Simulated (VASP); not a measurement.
A run of VASP 6.6.1 is set up as follows.

Contents of INCAR:

```
ALGO = Fast ; EDIFF = 1E-7
ENCUT = 520 ; GGA = PE
ISIF = 2 ; ISMEAR = -1
LASPH = True ; LCHARG = True
LELF = True ; LREAL = False
LVHAR = True ; LWAVE = False
NBANDS = 78 ; NELM = 100
PREC = Accurate ; SIGMA = 0.05
```

KPOINTS

```
k-points
0
Gamma
  2 2 2
```

The input POSCAR:

```
Cs2In9
1.0
    0.0000000000      7.0283980000      0.0000000000
    7.0283980000      0.0000000000      0.0000000000
    3.5141990000      3.5141990000     -8.3793220000
In Cs
9 2
Direct
    0.5745717308      0.3252998484      0.7725798102
    0.7248888348      0.3931038392      0.2151456884
    0.5744582714      0.9035352531      0.7726428224
    0.1220465445      0.3749957941      0.2513230784
    0.5138204607      0.5000104858      0.0013756483
    0.8024362604      0.5812646648      0.4324127895
    0.4113415586      0.2265734223      0.5481658301
    0.8023952816      0.9876440396      0.4324645837
   -0.0216058131      0.1965157275      0.6082447959
    0.1172197871      0.6380700577      0.7251648761
    0.5886355912      0.9271552653      0.1471025937
```

Potentials or basis: VASP PAW PBE potentials, release 64 (In_d, Cs_sv).

The run is started by

```sh
$ cat potpaw_PBE.64/In_d/POTCAR potpaw_PBE.64/Cs_sv/POTCAR > POTCAR
$ mpirun -np 1 vasp_std > vasp.out
```

**Question.** Estimate the band gap on the k mesh.

**Answer.** None (metal or under the smearing width).

**Question.** Predict the largest force.

**Answer.** 0.236 eV/Å.

**Question.** Predict the pressure.

**Answer.** 1.9 GPa.

Forces in eV/Å, atoms in the order of the input:
```
In   0.002  0.028  0.046
In   0.000  0.044  0.014
In  -0.002  0.028  0.046
In   0.000  0.041  0.005
In   0.000 -0.004  0.010
In  -0.025 -0.022  0.010
In   0.000  0.029  0.007
In   0.024 -0.022  0.010
In   0.001  0.027  0.021
Cs   0.000  0.032 -0.018
Cs   0.000 -0.182 -0.150
```

Caveat: the k mesh is coarse (spacing up to 0.48 Å⁻¹), so the values aren't converged. Spin-orbit coupling is left out, which matters for the levels of Cs.

The PBE single point behind this (11 atoms in its input) took 6 min of wall time on one MPI rank of Intel Xeon 6975P-C (Granite Rapids). The host was shared with other jobs, which can slow a run.
